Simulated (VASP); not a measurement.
# Li: on-the-fly training of a machine-learned force field

Li, I-43d (no. 220), 16 atoms in the cell. LDA, machine-learned force field (on-the-fly training); PAW potentials Li (LDA set).

Atoms in the training cell: 16; Target temperature (K): 300; Ensemble of the training: NpT, Langevin, temperature ramp.

## Input

INCAR:
```
PREC = Normal
ENCUT = 200
EDIFF = 1E-6
ISMEAR = 1
SIGMA = 0.25
ALGO = Normal
LREAL = Auto
LASPH = T
NELM = 80
NELMIN = 4
LWAVE = F
LCHARG = F
GGA = CA
KPAR = 4
IBRION = 0
NSW = 6000
POTIM = 1.5
TEBEG = 90
TEEND = 390
ISYM = 0
MDALGO = 3
LANGEVIN_GAMMA = 10
ISIF = 3
RANDOM_SEED = 338786 0 0
LANGEVIN_GAMMA_L = 5
PMASS = 100
ML_LMLFF = T
ML_MODE = train
NWRITE = 0
ML_MCONF = 600
ML_MB = 1200
```

KPOINTS:
```
k-points
0
Monkhorst-Pack
  4 4 4
```

POSCAR:
```
Li
1.0
    6.864800200000      0.000000000000      0.000000000000
    0.000000000000      6.864800200000      0.000000000000
    0.000000000000      0.000000000000      6.864800200000
Li
16
Direct
   -0.001209357968      0.494224499783      0.992029544863
    0.509474507208      0.015729034130      0.495159145239
    0.750969444888      0.248940546496      0.250744502593
    0.270088110834      0.758183779514      0.733420696711
    0.235824817302      0.258184835539      0.245973526183
    0.729061011093      0.743468760204      0.734033411038
    0.988700156148      0.001534427076      0.499565185072
    0.499036945537      0.505248328477      0.000647944453
    0.509380047840      1.001453419392     -0.008560703281
    0.003555832129      0.485628317915      0.504286296810
    0.482930455937      0.494381124006      0.493869154538
    0.991540300073      0.985041156041      0.990737486501
    0.246261238687      0.232355435565      0.757764396208
    0.746103730509      0.754428953574      0.262062862958
    0.226738888010      0.758178186578      0.246170447472
    0.744489213032      0.256181069078      0.738420361804
```

Commands:
```
cat potpaw_LDA.64/Li/POTCAR > POTCAR
# POSCAR: the crystal's sites, moved at random by about 0.06 A along each axis
mpirun -np 4 vasp_std > vasp.out
cp ML_ABN ../ML_AB.train
cp ML_FFN ../ML_FF.train
```

## Result

- MD steps with a DFT calculation: 231
- MD steps: 6000
- Force error on the training data while learning (meV/Å): 9.8
- Energy error on the training data while learning (meV/atom): 1.465
- Last threshold of the force error (eV/Å): 0.0080

Errors on the training data as learning went on:

| MD step | Energy (meV/atom) | Forces (meV/Å) | Stress (kbar) |
|---|---|---|---|
| 1 | 0.070 | 1.1 | 45.77 |
| 128 | 0.039 | 1.9 | 0.06 |
| 183 | 0.044 | 2.8 | 0.12 |
| 382 | 0.152 | 4.0 | 0.55 |
| 584 | 0.581 | 5.9 | 0.90 |
| 873 | 0.531 | 7.1 | 1.08 |
| 1399 | 0.674 | 7.8 | 1.17 |
| 2134 | 1.027 | 8.0 | 1.16 |
| 2569 | 1.194 | 8.3 | 1.12 |
| 3003 | 1.260 | 8.7 | 1.13 |
| 3755 | 1.355 | 9.0 | 1.08 |
| 4728 | 1.385 | 9.2 | 1.09 |
| 5259 | 1.436 | 9.5 | 1.09 |
| 6000 | 1.465 | 9.8 | 1.10 |

DFT calculations in each fifth of the run: 91, 46, 40, 20, 34.

ML_LOGFILE:
```
ML_LOGFILE 0.2.5

* MEMORY INFORMATION ********************

Estimated memory consumption for ML force field generation (MB):

Persistent allocations for force field  :    110.7
|
|-- CMAT for basis  :     13.1
|-- SINV for basis  :      6.6
|-- FMAT for basis  :     84.5
|-- DESC for basis  :      0.8
|-- DESC product matrix  :      3.3

Persistent allocations for ab initio data     :      1.0
|
|-- Ab initio data  :      0.9
|-- Ab initio data (new)  :      0.0

Temporary allocations for sparsification  :     87.9
|
|-- SVD matrices  :     87.8

Other temporary allocations  :     23.2
|
|-- Descriptors  :      6.6
|-- Regression  :     10.3
|-- Prediction  :      6.4

Total memory consumption  :    226.1

********************

* MACHINE LEARNING SETTINGS ********************

General settings
------------------------------------------------------------
Machine learning operation mode in strings (supertag)  :         train (I) ML_MODE
Machine learning operation mode  :             0     ML_ISTART
Machine learning force field type  :        kernel     ML_TYPE
Controls the verbosity of the output at each MD step when machine learning is used  :             1     ML_OUTPUT_MODE
[... 400 lines left out ...]

Program part                                         system clock (sec)       cpu time (sec)
---------------------------------------------------|--------------------|-------------------
Setup (file I/O, parameters,...)                   |              0.109 |              0.097
Descriptor and design matrix                       |             17.727 |             16.317
Sparsification of configurations                   |              2.181 |              2.061
Regression                                         |              1.681 |              1.564
Prediction                                         |             33.150 |             30.197
---------------------------------------------------|--------------------|-------------------
TOTAL                                              |             54.848 |             50.237

********************
```

Limits: These errors are on the data that the field was fitted to, not on fresh structures; the cell changed its shape by 17 % in training, so part of the data may belong to another structure.

VASP 6.6.1 took 638 s on 4 cores (Intel Xeon 6975P-C (Granite Rapids)), a shared host.
